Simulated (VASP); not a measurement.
# CoTePb2O6 (I4/mmm) in VASP: settings compared

Aim: see how the results for CoTePb2O6 move with the level of theory and the settings. Levels: PBEsol, PBEsol+D3(BJ). Tasks: single point.

All numbers are computed with VASP 6.6.1; they aren't measurements. Logs are shortened: lines on timing, memory, paths and dates and some standing lists are left out, and cuts for length are marked.

### Step 1. The cell of the first run

It takes space group I4/mmm (No. 139, tetragonal). The conventional cell has a = 5.631 Å, b = 5.631 Å, c = 7.961 Å, α = 90.00°, β = 90.00°, γ = 90.00°. Pb (site symmetry -4m2) has 12 O at 2.82 Å and 4 Co at 3.45 Å and 4 Te at 3.45 Å within 3.7 Å. Within 2.7 Å of Co (site symmetry 4/mmm) lie 6 O at 2.07 to 2.08 Å. Te (site symmetry 4/mmm) has 6 O at 1.90 to 1.91 Å within 2.5 Å. Within 2.5 Å of O (site symmetry m2m) lie 1 Te at 1.90 Å and 1 Co at 2.08 Å. Within 2.5 Å of O (site symmetry 4mm) lie 1 Te at 1.91 Å and 1 Co at 2.07 Å.

### Step 2. Single point, PBEsol

Input file INCAR:

```
SYSTEM = CoTePb2O6
PREC = Accurate ; ENCUT = 520
EDIFF = 1E-6 ; ISMEAR = -1
SIGMA = 0.1 ; LREAL = .FALSE.
LASPH = .TRUE. ; NELM = 60
ALGO = Normal ; ISIF = 2
LWAVE = .FALSE. ; LCHARG = .FALSE.
GGA = PS ; NBANDS = 50
```

Input file KPOINTS:

```
regular mesh
0
G
  5 5 5
  0 0 0
```

Input file POSCAR:

```
CoTePb2O6
1.0
   -2.8154820000      2.8154820000      3.9804970000
    2.8154820000     -2.8154820000      3.9804970000
    2.8154820000      2.8154820000     -3.9804970000
Pb Co Te O
2 1 1 6
Direct
    0.2500000000      0.7500000000      0.5000000000
    0.7500000000      0.2500000000      0.5000000000
    0.0000000000      0.0000000000      0.0000000000
    0.5000000000      0.5000000000      0.0000000000
    0.2614500000      0.2614500000      0.5229000000
    0.2614500000      0.7385500000      0.0000000000
    0.7385500000      0.7385500000      0.4771000000
    0.7385500000      0.2614500000      0.0000000000
    0.2596000000      0.2596000000      0.0000000000
    0.7404000000      0.7404000000      0.0000000000
```

Potentials or basis: VASP PAW PBE potentials, release 64 (Pb_d, Co, Te, O).

Launch:

```sh
> cat potpaw_PBE.64/Pb_d/POTCAR potpaw_PBE.64/Co/POTCAR potpaw_PBE.64/Te/POTCAR potpaw_PBE.64/O/POTCAR > POTCAR
> mpirun -np 1 vasp_std > vasp.out
```

OUTCAR:

```text
SYSTEM = CoTePb2O6
   PREC = Accurate
   ENCUT = 520
   EDIFF = 1E-6
   ISMEAR = -1
   LREAL = .FALSE.
   LASPH = .TRUE.
   NELM = 60
   ISIF = 2
   GGA = PS

 ion  position               nearest neighbor table
   1  0.250  0.750  0.500-   9 2.82  10 2.82   9 2.82  10 2.82   6 2.82   7 2.82   8 2.82   5 2.82
                             8 2.82   6 2.82   7 2.82   5 2.82   4 3.45   3 3.45   4 3.45   3 3.45
   2  0.750  0.250  0.500-   9 2.82  10 2.82   9 2.82  10 2.82   8 2.82   7 2.82   6 2.82   5 2.82
                             7 2.82   8 2.82   6 2.82   5 2.82   4 3.45   3 3.45   4 3.45   3 3.45
   3  0.000  0.000  0.000-   9 2.07  10 2.07   8 2.08   5 2.08   6 2.08   7 2.08   2 3.45   1 3.45
                             2 3.45   1 3.45   2 3.45   1 3.45   2 3.45   1 3.45
   4  0.500  0.500  0.000-   5 1.90   6 1.90   7 1.90   8 1.90   9 1.91  10 1.91   1 3.45   2 3.45
                             1 3.45   2 3.45   1 3.45   2 3.45   1 3.45   2 3.45
   5  0.261  0.261  0.523-   4 1.90   3 2.08   1 2.82   2 2.82   1 2.82   2 2.82
   6  0.261  0.739  0.000-   4 1.90   3 2.08   2 2.82   1 2.82   1 2.82   2 2.82
   7  0.739  0.739  0.477-   4 1.90   3 2.08   1 2.82   2 2.82   2 2.82   1 2.82
   8  0.739  0.261  0.000-   4 1.90   3 2.08   1 2.82   2 2.82   2 2.82   1 2.82
   9  0.260  0.260  0.000-   4 1.91   3 2.07   1 2.82   2 2.82   1 2.82   2 2.82
  10  0.740  0.740  0.000-   4 1.91   3 2.07   1 2.82   2 2.82   1 2.82   2 2.82

  LATTYP: Found a body centered tetragonal cell.
 ALAT       =     5.6309640000
 C/A-ratio  =     1.4137888291

  Lattice vectors:

 A1 = (  -2.8154820000,   2.8154820000,   3.9804970000)
 A2 = (   2.8154820000,  -2.8154820000,   3.9804970000)
 A3 = (   2.8154820000,   2.8154820000,  -3.9804970000)

Analysis of symmetry for initial positions (statically):
=====================================================================
 Subroutine PRICEL returns:
 Original cell was already a primitive cell.

 Routine SETGRP: Setting up the symmetry group for a
 body centered tetragonal supercell.

 Subroutine GETGRP returns: Found 16 space group operations
 (whereof 16 operations were pure point group operations)
 out of a pool of 16 trial point group operations.

The static configuration has the point symmetry D_4h.

Analysis of symmetry for dynamics (positions and initial velocities):
=====================================================================
 Subroutine PRICEL returns:
 Original cell was already a primitive cell.

 Routine SETGRP: Setting up the symmetry group for a
 body centered tetragonal supercell.

 Subroutine GETGRP returns: Found 16 space group operations
 (whereof 16 operations were pure point group operations)
[... 123 lines left out ...]
   NUPDOWN=      -1.0000    fix difference up-down
   EMIN   =  10.00;   EMAX   =-10.00  energy-range for DOS
   EFERMI =   0.00;   METHOD = LEGACY
   ISMEAR =    -1;   SIGMA  =   0.10  broadening in eV -4-tet -1-fermi 0-gaus
   EFERMI_NEDOS =   21; number of points for ismear=-14 and -15
   IALGO  =     38    algorithm
   IMIX   =      4    mixing-type and parameters
     AMIX     =   0.40;   BMIX     =  1.00
     AMIX_MAG =   1.60;   BMIX_MAG =  1.00
  volume/ion in A,a.u.               =      12.62        85.17
  Fermi-wavevector in a.u.,A,eV,Ry     =   1.400392  2.646357 26.682351  1.961098
  Thomas-Fermi vector in A             =   2.523357
   LORBIT       =      0    0 simple, 1 ext, 2 COOP (PROOUT), +10 PAW based schemes
   GGA     = PS    functional components
   LHFCALC =     F    Hartree Fock is set to
   AEXX    =    0.0000 exact exchange contribution
   IVDW    =     0    specifies the selected vdW correction
   LEPSILON=     F    determine dielectric tensor
   LRPA    =     F    only Hartree local field effects (RPA)
 non-spin polarized calculation
  energy-cutoff  :      520.00
  volume of cell :      126.21
 maximum number of plane-waves:      3479
 NGX is ok and might be reduce to    42
   NGX = 21   NGY = 21   NGZ = 21

 number of electron      79.0000050 magnetization

 Free energy of the ion-electron system (eV)
  ---------------------------------------------------
  ext. energy  EPLUGINS =         0.00000000
  ---------------------------------------------------
  free energy    TOTEN  =       -59.83461792 eV

  energy without entropy =      -59.67978825  energy(sigma->0) =      -59.75720308

 E-fermi :   7.6616     XC(G=0): -11.7004

 val. band max:        7.6610503133   @ k =  -0.2000   0.4000   0.2000
 cond. band min:       7.8192116515   @ k =  -0.2000  -0.2000   0.2000
 fundamental gap:      0.1581613382
 Fermi energy:         7.6616132899

 k-point     1 :       0.0000    0.0000    0.0000
  band No.  band energies     occupation
      1     -13.7665      2.00000
      2     -11.3486      2.00000
      3     -11.3486      2.00000
      4     -11.2779      2.00000
      5     -10.2325      2.00000
      6     -10.2188      2.00000
[... 943 lines left out ...]
     49      15.1459      0.00000
     50      15.2055      0.00000

------------------------ aborting loop because EDIFF is reached ----------------------------------------

  FORCE on cell =-STRESS in cart. coord.  units (eV):
  Direction    XX          YY          ZZ          XY          YZ          ZX
  --------------------------------------------------------------------------------------
  -------------------------------------------------------------------------------------
  Total        0.5826693      0.5826693     -0.2889564      0.0000000      0.0000000      0.0000000
  in kB        7.3965618      7.3965618     -3.6680912      0.0000000      0.0000000      0.0000000
  external PRESSURE =       3.7083442 kB  Pullay stress =       0.0000000 kB

 VOLUME and BASIS-vectors are now :
 -----------------------------------------------------------------------------
  energy-cutoff  :      520.00
  volume of cell :      126.21
      direct lattice vectors                 reciprocal lattice vectors
    -2.815482000  2.815482000  3.980497000     0.000000000  0.177589486  0.125612455
     2.815482000 -2.815482000  3.980497000     0.177589486  0.000000000  0.125612455
     2.815482000  2.815482000 -3.980497000     0.177589486  0.177589486  0.000000000

 POSITION                                       TOTAL-FORCE (eV/Angst)
 -----------------------------------------------------------------------------------
      2.81548     -0.00000      1.99025         0.000000      0.000000     -0.000000
     -0.00000      2.81548      1.99025         0.000000      0.000000     -0.000000
      0.00000      0.00000      0.00000         0.000000      0.000000      0.000000
      0.00000      0.00000      3.98050         0.000000      0.000000      0.000000
      1.47222      1.47222      0.00000        -1.510697     -1.510697     -0.000000
      1.34327     -1.34327      3.98050         1.510697     -1.510697     -0.000000
      1.34327      1.34327      3.98050         1.510697      1.510697      0.000000
     -1.34327      1.34327      3.98050        -1.510697      1.510697     -0.000000
      0.00000      0.00000      2.06667         0.000000      0.000000     -1.853158
      0.00000      0.00000      5.89432         0.000000      0.000000      1.853158
 -----------------------------------------------------------------------------------
    total drift:                                0.000000     -0.000000     -0.000000

  FREE ENERGIE OF THE ION-ELECTRON SYSTEM (eV)
  ---------------------------------------------------
  free  energy   TOTEN  =       -59.8346179193 eV

  energy  without entropy=      -59.6797882475  energy(sigma->0) =      -59.75720308
```

OSZICAR:

```text
N       E                     dE             d eps       ncg     rms          rms(c)
DAV:   1     0.104695485439E+04    0.10470E+04   -0.36542E+04  1800   0.186E+03
DAV:   2     0.110227276025E+03   -0.93673E+03   -0.87371E+03  1950   0.519E+02
DAV:   3    -0.588306476363E+02   -0.16906E+03   -0.15861E+03  2246   0.232E+02
DAV:   4    -0.711763969296E+02   -0.12346E+02   -0.11977E+02  2304   0.640E+01
DAV:   5    -0.716876105712E+02   -0.51121E+00   -0.50600E+00  2616   0.129E+01    0.627E+01
DAV:   6    -0.833333582408E+02   -0.11646E+02   -0.15984E+02  2310   0.807E+01    0.573E+01
DAV:   7    -0.601777152663E+02    0.23156E+02   -0.56191E+01  2186   0.113E+02    0.138E+01
DAV:   8    -0.599627905216E+02    0.21492E+00   -0.71515E+00  2280   0.132E+01    0.464E+00
DAV:   9    -0.598528939855E+02    0.10990E+00   -0.51159E-01  2366   0.546E+00    0.307E+00
DAV:  10    -0.598344405336E+02    0.18453E-01   -0.10963E-01  2286   0.221E+00    0.485E-01
DAV:  11    -0.598347638457E+02   -0.32331E-03   -0.76986E-03  2404   0.607E-01    0.389E-01
DAV:  12    -0.598345685180E+02    0.19533E-03   -0.15912E-03  2574   0.406E-01    0.155E-01
DAV:  13    -0.598346397693E+02   -0.71251E-04   -0.42167E-04  2376   0.188E-01    0.716E-02
DAV:  14    -0.598346190952E+02    0.20674E-04   -0.12516E-04  2256   0.124E-01    0.420E-02
DAV:  15    -0.598346182182E+02    0.87708E-06   -0.18925E-05  2440   0.310E-02    0.122E-02
DAV:  16    -0.598346179193E+02    0.29887E-06   -0.24835E-06  1488   0.113E-02
   1 F= -.59834618E+02 E0= -.59757203E+02  d E =-.154830E+00
```

stdout:

```text
POSCAR found type information on POSCAR PbCoTeO
 POSCAR found :  4 types and      10 ions
 scaLAPACK will be used
 -----------------------------------------------------------------------------
|                                                                             |
|                                                                             |
|     You enforced a specific xc type in the INCAR file but a different       |
|     I HOPE YOU KNOW WHAT YOU ARE DOING!                                     |
|                                                                             |
 -----------------------------------------------------------------------------

 LDA part: xc-table for (Slater+PW92), standard interpolation
 POSCAR, INCAR and KPOINTS ok, starting setup
 FFT: planning ... GRIDC
 FFT: planning ... GRID_SOFT
 FFT: planning ... GRID
 WAVECAR not read
 entering main loop
```

It took 1.9 min on 1 thread of AMD EPYC 7R13 (Zen 3), shared host; peak memory 0.29 GiB.

Results:

* Free energy: -59.8346 eV
* Pressure: 0.4 GPa
* Largest force: 2.136 eV/Å
* Band gap on the k mesh: zero (an odd number of electrons rules out a gap without spin polarisation)

Forces in eV/Å, atoms in the order of the input:
```
Pb   0.000  0.000  0.000
Pb   0.000  0.000  0.000
Co   0.000  0.000  0.000
Te   0.000  0.000  0.000
O   -1.511 -1.511  0.000
O    1.511 -1.511  0.000
O    1.511  1.511  0.000
O   -1.511  1.511  0.000
O    0.000  0.000 -1.853
O    0.000  0.000  1.853
```

Stress tensor (GPa, compression positive):
```
 0.74  0.00  0.00
 0.00  0.74  0.00
 0.00  0.00 -0.37
```

Levels at points of the mesh, in eV from the Fermi level:
```csv
k point,band 37,band 38,band 39,band 40,band 41,band 42,band 43,band 44
"(0.00, 0.00, 0.00)",-0.63,-0.63,-0.62,0.89,0.92,1.05,5.10,5.13
```

Caveat: the PAW data sets were made with another functional, which shifts forces and pressure a little; spin-orbit coupling is left out, which moves the levels of the heavy elements; an odd number of electrons without spin polarisation forces a metal; a magnetic or distorted state may lie lower; the run has no spin polarisation; semilocal functionals often make such compounds metallic where correlation or magnetic order opens a gap, which also shifts bond lengths.

### Step 3. Single point, PBEsol+D3(BJ)

Input file INCAR:

```
SYSTEM = CoTePb2O6
PREC = Accurate
ENCUT = 520
EDIFF = 1E-7
ISMEAR = -1
SIGMA = 0.025
LREAL = .FALSE.
LASPH = .TRUE.
NELM = 60
ALGO = Normal
ISIF = 2
LWAVE = .FALSE.
LCHARG = .FALSE.
GGA = PS
IVDW = 12
NBANDS = 50
```

Input file KPOINTS:

```
Automatic mesh
0
G
  5 5 5
  0 0 0
```

POSCAR is that of step 2.

Potentials or basis: VASP PAW PBE potentials, release 64 (Pb_d, Co, Te, O).

Launch:

```sh
> cat potpaw_PBE.64/Pb_d/POTCAR potpaw_PBE.64/Co/POTCAR potpaw_PBE.64/Te/POTCAR potpaw_PBE.64/O/POTCAR > POTCAR
> mpirun -np 1 vasp_std > vasp.out
```

Wall time 2 min (1 thread of AMD EPYC 7R13 (Zen 3), shared host); peak memory 0.3 GiB.

It converged, with:

| Item | Value |
| --- | --- |
| Free energy | -62.0556 eV |
| Pressure | 3.8 GPa |
| Largest force | 1.341 eV/Å |
| Band gap on the k mesh | zero (an odd number of electrons rules out a gap without spin polarisation) |
| Dispersion energy per atom | -0.229 eV |

Forces in eV/Å, atoms in the order of the input:
```
Pb   0.000  0.000  0.000
Pb   0.000  0.000  0.000
Co   0.000  0.000  0.000
Te   0.000  0.000  0.000
O   -0.948 -0.948  0.000
O    0.948 -0.948  0.000
O    0.948  0.948  0.000
O   -0.948  0.948  0.000
O    0.000  0.000 -1.073
O    0.000  0.000  1.073
```

Stress tensor (GPa, compression positive):
```
4.20 0.00 0.00
0.00 4.20 0.00
0.00 0.00 2.98
```

Levels at points of the mesh, in eV from the Fermi level:
| k point | band 37 | band 38 | band 39 | band 40 | band 41 | band 42 |
| --- | --- | --- | --- | --- | --- | --- |
| (0.00, 0.00, 0.00) | -0.52 | -0.52 | -0.51 | 0.98 | 1.01 | 1.13 |

Caveat: the cell stands under pressure; the PAW data sets were made with another functional, which shifts forces and pressure a little; spin-orbit coupling is left out, which moves the levels of the heavy elements; an odd number of electrons without spin polarisation forces a metal; a magnetic or distorted state may lie lower; the run has no spin polarisation; semilocal functionals often make such compounds metallic where correlation or magnetic order opens a gap, which also shifts bond lengths. With open d or f shells a metallic result of PBEsol can be an artefact of self-interaction; +U or a hybrid may open a gap.

(Part 1 of 2 ends here.)
